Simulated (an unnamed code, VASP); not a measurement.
# Cross-check of BaZnPF between VASP and the unnamed code, part 2 of 3

One calculation is typed for both programs; each brings its own data sets and cutoff. How far apart do they land?

VASP 6.6.1 and the unnamed code.

So far. Step 2 (unnamed code: electric field gradients, LDA): The run ends at a pressure of -4.81 GPa, with forces up to 0.25 eV/Å.

**3. VASP: electric field gradients, LDA**

Level of this step: LDA; plane waves and PAW (Ba_sv, Zn, P, F) (VASP).

The same cell, functional (in two slightly different forms), mesh and smearing now go to VASP, with its own data sets and cutoff.

Lines of VASP's logs that name or quote its potential files are left out.

INCAR reads:

```
SYSTEM = BaZnPF
PREC = Accurate
ENCUT = 560
EDIFF = 1E-07
NELM = 100
ISMEAR = -1
SIGMA = 0.05
LREAL = .FALSE.
ALGO = Normal
GGA = CA
NBANDS = 42
LORBIT = 11
LWAVE = .FALSE.
LCHARG = .FALSE.
KPAR = 2
LEFG = .TRUE.
ICORELEVEL = 1
LASPH = .TRUE.
```

POSCAR reads:

```
BaZnPF
1.0
    4.1563400000      0.0000000000      0.0000000000
    0.0000000000      4.1563400000      0.0000000000
    0.0000000000      0.0000000000      9.4574300000
Ba Zn P F
2 2 2 2
Direct
    0.5000000000      0.0000000000      0.3317700000
    0.0000000000      0.5000000000      0.6682300000
    0.5000000000      0.5000000000      0.0000000000
    0.0000000000      0.0000000000      0.0000000000
    0.0000000000      0.5000000000      0.1491000000
    0.5000000000      0.0000000000      0.8509000000
    0.5000000000      0.5000000000      0.5000000000
    0.0000000000      0.0000000000      0.5000000000
```

KPOINTS reads:

```
Automatic mesh
0
Gamma
8 8 4
0 0 0
```

The projector-augmented-wave data sets are Ba_sv, Zn, P and F (PBE family, release 64).

The run is started by

```sh
$ mpirun -np 2 vasp_std
```

Numbers of over 12 decimals in the logs are rounded to 6 here.

What it wrote:

```text
[banner, memory and clock lines left out]
running    2 mpi-ranks, on    1 nodes
 distrk:  each k-point on    1 cores,    2 groups
 distr:  one band on    1 cores,    1 groups

 POSCAR found type information on POSCAR BaZnP F
 POSCAR found :  4 types and       8 ions
|                                                                             |
|               ----> ADVICE to this user running VASP <----                  |
|                                                                             |
|     You enforced a specific xc type in the INCAR file but a different       |
|     [... a line on the potential file left out ...]
|     I HOPE YOU KNOW WHAT YOU ARE DOING!                                     |
|                                                                             |

 LDA part: xc-table for (Slater(with rela. corr.)+CA(PZ))
 , standard interpolation
 POSCAR, INCAR and KPOINTS ok, starting setup
 FFT: planning ... GRIDC
 FFT: planning ... GRID_SOFT
 FFT: planning ... GRID
 WAVECAR not read
 entering main loop
       N       E                     dE             d eps       ncg     rms          rms(c)
DAV:   1     0.685161851882E+03    0.68516E+03   -0.32748E+04  3780   0.182E+03
DAV:   2     0.484181801740E+02   -0.63674E+03   -0.60747E+03  4126   0.431E+02
DAV:   3    -0.386317268616E+02   -0.87050E+02   -0.86136E+02  4202   0.169E+02
DAV:   4    -0.433947949388E+02   -0.47631E+01   -0.47437E+01  5128   0.341E+01
DAV:   5    -0.435446859132E+02   -0.14989E+00   -0.14979E+00  5502   0.593E+00    0.111E+01
DAV:   6    -0.404818954822E+02    0.30628E+01   -0.13217E+01  4958   0.478E+01    0.763E+00
DAV:   7    -0.404876356169E+02   -0.57401E-02   -0.29383E+00  4470   0.994E+00    0.405E+00
DAV:   8    -0.404217506327E+02    0.65885E-01   -0.19702E-01  5010   0.312E+00    0.114E+00
DAV:   9    -0.404101861079E+02    0.11565E-01   -0.41571E-02  5856   0.209E+00    0.211E-01
DAV:  10    -0.404106264979E+02   -0.44039E-03   -0.76329E-03  4454   0.397E-01    0.126E-01
DAV:  11    -0.404106562535E+02   -0.29756E-04   -0.62434E-04  4734   0.124E-01    0.342E-02
DAV:  12    -0.404106486789E+02    0.75746E-05   -0.11997E-04  5480   0.575E-02    0.150E-02
DAV:  13    -0.404106497244E+02   -0.10456E-05   -0.17944E-05  4604   0.246E-02    0.639E-03
DAV:  14    -0.404106497422E+02   -0.17786E-07   -0.28338E-06  5316   0.149E-02    0.229E-03
DAV:  15    -0.404106497273E+02    0.14939E-07   -0.54711E-07  4624   0.435E-03
ion   1
     0.0000000    -0.0000000    -0.0000000     0.1190445     0.0000000     0.0000000
     0.0000600    -0.0000000    -0.0000000     0.1190445     0.0000000     0.0000000
     0.0000826    -0.0000000    -0.0000000     0.1190445     0.0000000     0.0000000
     0.0001137    -0.0000000    -0.0000000     0.1190444     0.0000000     0.0000000
     0.0001566    -0.0000000    -0.0000000     0.1190444     0.0000000     0.0000000

     0.0000000    -0.0000000    -0.0000000     5.8669145     0.0000000     0.0000000
     0.0000600    -0.0000000    -0.0000000     5.8644400     0.0000000     0.0000000
     0.0000826    -0.0000000    -0.0000000     5.8631246     0.0000000     0.0000000
     0.0001137    -0.0000000    -0.0000000     5.8610321     0.0000000     0.0000000
     0.0001566    -0.0000000    -0.0000000     5.8577165     0.0000000     0.0000000

ion   2
     0.0000000     0.0000000    -0.0000000     0.1190445    -0.0000000    -0.0000000
     0.0000600     0.0000000    -0.0000000     0.1190445    -0.0000000    -0.0000000
     0.0000826     0.0000000    -0.0000000     0.1190445    -0.0000000    -0.0000000
     0.0001137     0.0000000    -0.0000000     0.1190444    -0.0000000    -0.0000000
     0.0001566     0.0000000    -0.0000000     0.1190444    -0.0000000    -0.0000000

     0.0000000     0.0000000    -0.0000000     5.8669145    -0.0000000    -0.0000000
     0.0000600     0.0000000    -0.0000000     5.8644400    -0.0000000    -0.0000000
     0.0000826     0.0000000    -0.0000000     5.8631246    -0.0000000    -0.0000000
     0.0001137     0.0000000    -0.0000000     5.8610321    -0.0000000    -0.0000000
     0.0001566     0.0000000    -0.0000000     5.8577165    -0.0000000    -0.0000000

ion   3
     0.0000000     0.0000000    -0.0000000     0.2265711    -0.0000000    -0.0000000
     0.0000468     0.0000000    -0.0000000     0.2265711    -0.0000000    -0.0000000
     0.0000645     0.0000000    -0.0000000     0.2265711    -0.0000000    -0.0000000
     0.0000888     0.0000000    -0.0000000     0.2265711    -0.0000000    -0.0000000
     0.0001223     0.0000000    -0.0000000     0.2265711    -0.0000000    -0.0000000

     0.0000000     0.0000000    -0.0000000     0.8358883    -0.0000000     0.0000000
     0.0000468     0.0000000    -0.0000000     0.8359156    -0.0000000     0.0000000
     0.0000645     0.0000000    -0.0000000     0.8359386    -0.0000000     0.0000000
     0.0000888     0.0000000    -0.0000000     0.8359805    -0.0000000     0.0000000
     0.0001223     0.0000000    -0.0000000     0.8360561    -0.0000000     0.0000000

ion   4
     0.0000000     0.0000000     0.0000000     0.2265711    -0.0000000    -0.0000000
     0.0000468     0.0000000     0.0000000     0.2265711    -0.0000000    -0.0000000
     0.0000645     0.0000000     0.0000000     0.2265711    -0.0000000    -0.0000000
     0.0000888     0.0000000     0.0000000     0.2265711    -0.0000000    -0.0000000
     0.0001223     0.0000000     0.0000000     0.2265711    -0.0000000    -0.0000000

     0.0000000     0.0000000     0.0000000     0.8358883    -0.0000000    -0.0000000
     0.0000468     0.0000000     0.0000000     0.8359156    -0.0000000    -0.0000000
     0.0000645     0.0000000     0.0000000     0.8359386    -0.0000000    -0.0000000
     0.0000888     0.0000000     0.0000000     0.8359805    -0.0000000    -0.0000000
     0.0001223     0.0000000     0.0000000     0.8360561    -0.0000000    -0.0000000

ion   5
     0.0000000    -0.0000000     0.0000000     0.5322311    -0.0000000     0.0000000
     0.0000365    -0.0000000     0.0000000     0.5322310    -0.0000000     0.0000000
     0.0000503    -0.0000000     0.0000000     0.5322310    -0.0000000     0.0000000
     0.0000692    -0.0000000     0.0000000     0.5322310    -0.0000000     0.0000000
     0.0000953    -0.0000000     0.0000000     0.5322310    -0.0000000     0.0000000

     0.0000000    -0.0000000     0.0000000    11.2906730    -0.0000000     0.0000000
     0.0000365    -0.0000000     0.0000000    11.2906467    -0.0000000     0.0000000
     0.0000503    -0.0000000     0.0000000    11.2906306    -0.0000000     0.0000000
     0.0000692    -0.0000000     0.0000000    11.2906037    -0.0000000     0.0000000
     0.0000953    -0.0000000     0.0000000    11.2905593    -0.0000000     0.0000000

ion   6
     0.0000000     0.0000000     0.0000000     0.5322311     0.0000000    -0.0000000
     0.0000365     0.0000000     0.0000000     0.5322310     0.0000000    -0.0000000
     0.0000503     0.0000000     0.0000000     0.5322310     0.0000000    -0.0000000
     0.0000692     0.0000000     0.0000000     0.5322310     0.0000000    -0.0000000
     0.0000953     0.0000000     0.0000000     0.5322310     0.0000000    -0.0000000

     0.0000000     0.0000000     0.0000000    11.2906730     0.0000000    -0.0000000
     0.0000365     0.0000000     0.0000000    11.2906467     0.0000000    -0.0000000
     0.0000503     0.0000000     0.0000000    11.2906306     0.0000000    -0.0000000
     0.0000692     0.0000000     0.0000000    11.2906037     0.0000000    -0.0000000
     0.0000953     0.0000000     0.0000000    11.2905593     0.0000000    -0.0000000

ion   7
     0.0000000     0.0000000     0.0000000    -2.3607258     0.0000000    -0.0000000
     0.0000310     0.0000000     0.0000000    -2.3607257     0.0000000    -0.0000000
     0.0000427     0.0000000     0.0000000    -2.3607257     0.0000000    -0.0000000
     0.0000588     0.0000000     0.0000000    -2.3607257     0.0000000    -0.0000000
     0.0000810     0.0000000     0.0000000    -2.3607256     0.0000000    -0.0000000

     0.0000000     0.0000000     0.0000000    -9.4070987     0.0000000    -0.0000000
     0.0000310     0.0000000     0.0000000    -9.4070951     0.0000000    -0.0000000
     0.0000427     0.0000000     0.0000000    -9.4070927     0.0000000    -0.0000000
     0.0000588     0.0000000     0.0000000    -9.4070886     0.0000000    -0.0000000
     0.0000810     0.0000000     0.0000000    -9.4070818     0.0000000    -0.0000000

ion   8
     0.0000000     0.0000000     0.0000000    -2.3607258     0.0000000     0.0000000
     0.0000310     0.0000000     0.0000000    -2.3607257     0.0000000     0.0000000
     0.0000427     0.0000000     0.0000000    -2.3607257     0.0000000     0.0000000
     0.0000588     0.0000000     0.0000000    -2.3607257     0.0000000     0.0000000
     0.0000810     0.0000000     0.0000000    -2.3607256     0.0000000     0.0000000

     0.0000000     0.0000000     0.0000000    -9.4070987     0.0000000     0.0000000
     0.0000310     0.0000000     0.0000000    -9.4070951     0.0000000     0.0000000
     0.0000427     0.0000000     0.0000000    -9.4070927     0.0000000     0.0000000
     0.0000588     0.0000000     0.0000000    -9.4070886     0.0000000     0.0000000
     0.0000810     0.0000000     0.0000000    -9.4070818     0.0000000     0.0000000

   1 F= -.40410650E+02 E0= -.40410218E+02  d E =-.863048E-03
```

Hardware: 2 MPI ranks of AMD EPYC 7R43 (Zen 3), shared host.

From OUTCAR (step 3):

```text
ion  position               nearest neighbor table
   1  0.500  0.000  0.332-   7 2.62   8 2.62   7 2.62   8 2.62   5 3.41   5 3.41   5 3.41   5 3.41
                             4 3.76   3 3.76   4 3.76   3 3.76   2 4.33   2 4.33   2 4.33   2 4.33
   2  0.000  0.500  0.668-   7 2.62   8 2.62   8 2.62   7 2.62   6 3.41   6 3.41   6 3.41   6 3.41
                             3 3.76   4 3.76   4 3.76   3 3.76   1 4.33   1 4.33   1 4.33   1 4.33
   3  0.500  0.500  0.000-   5 2.51   6 2.51   6 2.51   5 2.51   4 2.94   4 2.94   4 2.94   4 2.94
                             2 3.76   1 3.76   2 3.76   1 3.76
   4  0.000  0.000  0.000-   5 2.51   6 2.51   5 2.51   6 2.51   3 2.94   3 2.94   3 2.94   3 2.94
                             1 3.76   2 3.76   2 3.76   1 3.76
   5  0.000  0.500  0.149-   3 2.51   4 2.51   4 2.51   3 2.51   1 3.41   1 3.41   1 3.41   1 3.41

  LATTYP: Found a simple tetragonal cell.
 ALAT       =     4.1563400000
 C/A-ratio  =     2.2754226074

 Subroutine GETGRP returns: Found 16 space group operations
 (whereof  8 operations were pure point group operations)

The static configuration has the point symmetry D_2d.
 The point group associated with its full space group is D_4h.

 Found     45 irreducible k-points:

   k-points           NKPTS =     45   k-points in BZ     NKDIM =     45   number of bands    NBANDS=     42

   dimension x,y,z NGX =    32 NGY =   32 NGZ =   80
   dimension x,y,z NGXF=    64 NGYF=   64 NGZF=  160

   ENCUT  =  560.0 eV  41.16 Ry    6.42 a.u.   8.02  8.02 18.25*2*pi/ulx,y,z

   NELECT =      68.0000    total number of electrons

 k-points in reciprocal lattice and weights: Automatic mesh
   0.00000000  0.00000000  0.00000000       0.004
   0.12500000  0.00000000  0.00000000       0.016
   0.25000000  0.00000000  0.00000000       0.016
   0.37500000  0.00000000  0.00000000       0.016
   0.50000000  0.00000000  0.00000000       0.008
   0.12500000  0.12500000  0.00000000       0.016
   0.25000000  0.12500000  0.00000000       0.031
   0.37500000  0.12500000  0.00000000       0.031
   0.50000000  0.12500000  0.00000000       0.016
[...]
0.50000000  0.37500000  0.50000000       0.016
   0.50000000  0.50000000  0.50000000       0.004

 the core state eigenenergies are
   1-  1s -37239.9775  2s  -5877.4519  2p  -5268.6608  3s  -1232.9528  3p  -1037.8865
       3d   -754.8434  4s   -234.0362  4p   -171.1378  4d    -79.8671
   2-  1s -37239.9775  2s  -5877.4519  2p  -5268.6608  3s  -1232.9528  3p  -1037.8865
       3d   -754.8434  4s   -234.0362  4p   -171.1378  4d    -79.8671
   3-  1s  -9518.6058  2s  -1152.0998  2p   -997.7597  3s   -122.8662  3p    -77.0163

   4-  1s  -9518.6058  2s  -1152.0998  2p   -997.7597  3s   -122.8662  3p    -77.0163

   5-  1s  -2073.8989  2s   -164.1509  2p   -114.6158
   6-  1s  -2073.8989  2s   -164.1509  2p   -114.6158
   7-  1s   -652.4791
   8-  1s   -652.4791

 E-fermi :   3.1843

 k-point     1 :       0.0000    0.0000    0.0000
  band No.  band energies     occupation
    ...
     30       0.7800      2.00000
     31       0.7800      2.00000
     32       2.4155      2.00000
     33       2.9877      1.96156
     34       2.9877      1.96156
     35       3.2765      0.27341
     36       4.4885      0.00000
     37       5.1870      0.00000
     38       5.2655      0.00000
     39       6.4409      0.00000
    ...

 k-point     2 :       0.1250    0.0000    0.0000
  band No.  band energies     occupation
    ...
     30       0.0741      2.00000
     31       0.8899      2.00000
     32       2.3942      2.00000
     33       2.4429      2.00000
     34       2.9335      1.98682
     35       3.8142      0.00001
     36       4.9443      0.00000
     37       5.3666      0.00000
     38       5.9820      0.00000
     39       6.2947      0.00000
    ...

 k-point     3 :       0.2500    0.0000    0.0000
  band No.  band energies     occupation
    ...
     30      -0.6565      2.00000
     31       1.1900      2.00000
     32       1.7136      2.00000
     33       2.4497      2.00000
     34       2.7610      1.99958
     35       4.3544      0.00000
     36       5.4712      0.00000
     37       5.6167      0.00000
     38       6.3297      0.00000
     39       7.0142      0.00000
    ...

  Total       -4.0060472     -4.0060472     -3.5742301      0.0000000      0.0000000      0.0000000
  in kB      -39.2854178    -39.2854178    -35.0507909      0.0000000      0.0000000      0.0000000
  external PRESSURE =     -37.8738755 kB  Pullay stress =       0.0000000 kB

  energy-cutoff  :      560.00
  volume of cell :      163.38
      direct lattice vectors                 reciprocal lattice vectors
     4.156340000  0.000000000  0.000000000     0.240596294  0.000000000  0.000000000
     0.000000000  4.156340000  0.000000000     0.000000000  0.240596294  0.000000000
     0.000000000  0.000000000  9.457430000     0.000000000  0.000000000  0.105736971

 POSITION                                       TOTAL-FORCE (eV/Angst)
 -----------------------------------------------------------------------------------
      2.07817      0.00000      3.13769        -0.000000      0.000000      0.056304
      0.00000      2.07817      6.31974         0.000000      0.000000     -0.056304
      2.07817      2.07817      0.00000         0.000000     -0.000000      0.000000
      0.00000      0.00000      0.00000        -0.000000      0.000000      0.000000
      0.00000      2.07817      1.41010        -0.000000      0.000000     -0.251452
      2.07817      0.00000      8.04733        -0.000000     -0.000000      0.251452
      2.07817      2.07817      4.72872        -0.000000      0.000000      0.000000
      0.00000      0.00000      4.72872        -0.000000     -0.000000      0.000000
 -----------------------------------------------------------------------------------
    total drift:                                0.000000     -0.000000     -0.000000

  FREE ENERGIE OF THE ION-ELECTRON SYSTEM (eV)
  ---------------------------------------------------
  free  energy   TOTEN  =       -40.4106497273 eV

  energy  without entropy=      -40.4097866793  energy(sigma->0) =      -40.41021820

 Electric field gradients after diagonalization (V/A^2)
 (convention: |V_zz| > |V_xx| > |V_yy|)
----------------------------------------------------------------------
 ion       V_xx      V_yy      V_zz     asymmetry (V_yy - V_xx)/ V_zz
----------------------------------------------------------------------
   1       3.743     3.743    -7.485       0.000
   2       3.743     3.743    -7.485       0.000
   3       0.551     0.551    -1.102       0.000
   4       0.551     0.551    -1.102       0.000
   5       6.953     6.953   -13.906       0.000
   6       6.953     6.953   -13.906       0.000
   7      -6.007    -6.007    12.013       0.000
   8      -6.007    -6.007    12.013       0.000
----------------------------------------------------------------------

 total charge
# of ion       s       p       d       tot
------------------------------------------
    1        1.999   5.594   0.285   7.879
    2        1.999   5.594   0.285   7.879
    3        0.547   0.468   9.770  10.784
    4        0.547   0.468   9.770  10.784
    5        1.025   1.457   0.000   2.481
    6        1.025   1.457   0.000   2.481
    7        1.724   4.341   0.000   6.065
    8        1.724   4.341   0.000   6.065
--------------------------------------------------
tot         10.590  23.719  20.110  54.418

[... 3 further parts left out ...]
```

These are scalar-relativistic Kohn-Sham levels of the ground state, with no core hole, so they are not binding energies. The atoms bear forces, and field gradients depend strongly on their positions. The PAW data sets were made with PBE, though LDA sets exist; this is a small mismatch.

**4. Comparison**

Known differences besides the potentials themselves: the two LDA forms differ slightly; the unnamed code adds the response of the frozen cores to the gradients, VASP leaves it out; the cutoff is 420 eV in the unnamed code and 560 eV in VASP; VASP's log shows a relativistic correction to its local exchange, the unnamed code's none. Total energies have different zeros and are not compared.

Compared:

| quantity | unnamed code | VASP | difference |
| --- | --- | --- | --- |
| pressure (GPa) | -4.81 | -3.79 | -1.02 |
| pressure without the unnamed code's Pulay correction (GPa) | -5.04 | -3.79 | -1.25 |
| gap on the k mesh (eV) | 0.272 | 0.289 | -0.017 |
| Vzz at Ba1 (V/Å²) | -6.7 | -7.5 | +0.7 |
| Vzz at Ba2 (V/Å²) | -6.7 | -7.5 | +0.7 |
| Vzz at Zn3 (V/Å²) | -1.7 | -1.1 | -0.6 |
| Vzz at Zn4 (V/Å²) | -1.7 | -1.1 | -0.6 |
| Vzz at P5 (V/Å²) | -14.4 | -13.9 | -0.5 |
| Vzz at P6 (V/Å²) | -14.4 | -13.9 | -0.5 |
| Vzz at F7 (V/Å²) | 11.5 | 12.0 | -0.5 |
| Vzz at F8 (V/Å²) | 11.5 | 12.0 | -0.5 |

Forces (eV/Å; atoms numbered as in POSCAR):

| atom | unnamed code x, y, z | VASP x, y, z |
| --- | --- | --- |
| Ba1 | 0.000, 0.000, 0.214 | 0.000, 0.000, 0.056 |
| Ba2 | 0.000, 0.000, -0.214 | 0.000, 0.000, -0.056 |
| Zn3 | 0.000, 0.000, 0.000 | 0.000, 0.000, 0.000 |
| Zn4 | 0.000, 0.000, 0.000 | 0.000, 0.000, 0.000 |
| P5 | 0.000, 0.000, -0.248 | 0.000, 0.000, -0.251 |
| P6 | 0.000, 0.000, 0.248 | 0.000, 0.000, 0.251 |
| F7 | 0.000, 0.000, 0.000 | 0.000, 0.000, 0.000 |
| F8 | 0.000, 0.000, 0.000 | 0.000, 0.000, 0.000 |

The forces differ by 45 meV/Å r.m.s., which is 61.1 % of the r.m.s. force of 0.07 eV/Å (both taken over all components). A gap on the mesh is an upper bound, since the band edges may lie between its points. The unnamed code's pressure holds a Pulay correction of 0.23 GPa; VASP's holds none.

**5. Further runs**

Further runs change the set-up of one program: the unnamed code's method, potentials or start, or VASP's data sets, cutoff or form of LDA. The table gives the unnamed code less VASP for each quantity, since a change that brings one quantity closer may part another.

| run | r.m.s. force difference (meV/Å) | pressure (GPa) | gap on the k mesh (eV) | Vzz at Ba1 (V/Å²) | Vzz at Ba2 (V/Å²) | Vzz at Zn3 (V/Å²) |
| --- | --- | --- | --- | --- | --- | --- |
| as above | 45 | -1.0 | -0.017 | 0.74 | 0.74 | -0.63 |
| cores kept as stored | 45 | -0.96 | -0.028 | 1.0 | 1.0 | -0.32 |

The further unnamed-code run took 11 s on 4 threads of Arm Neoverse N1, shared host.

(Continued in part 3 of 3.)

[Lines on the potential files, build, host, timing and source positions are cut from VASP's logs without a mark.]

[Logs are printed without paths, hosts, clocks, repeated set-up lines and the standing remarks that a program may print on its own settings, such as how far it seeks lower states.]

[Hosts, paths, dates, database ids (printed as entryN), source tags and the programs' standing remarks are cut or masked in the printed files.]

[VASP's PBE data sets in a run with another functional are called a small mismatch above; for pressures it isn't always small: they can move by 1 GPa and more.]
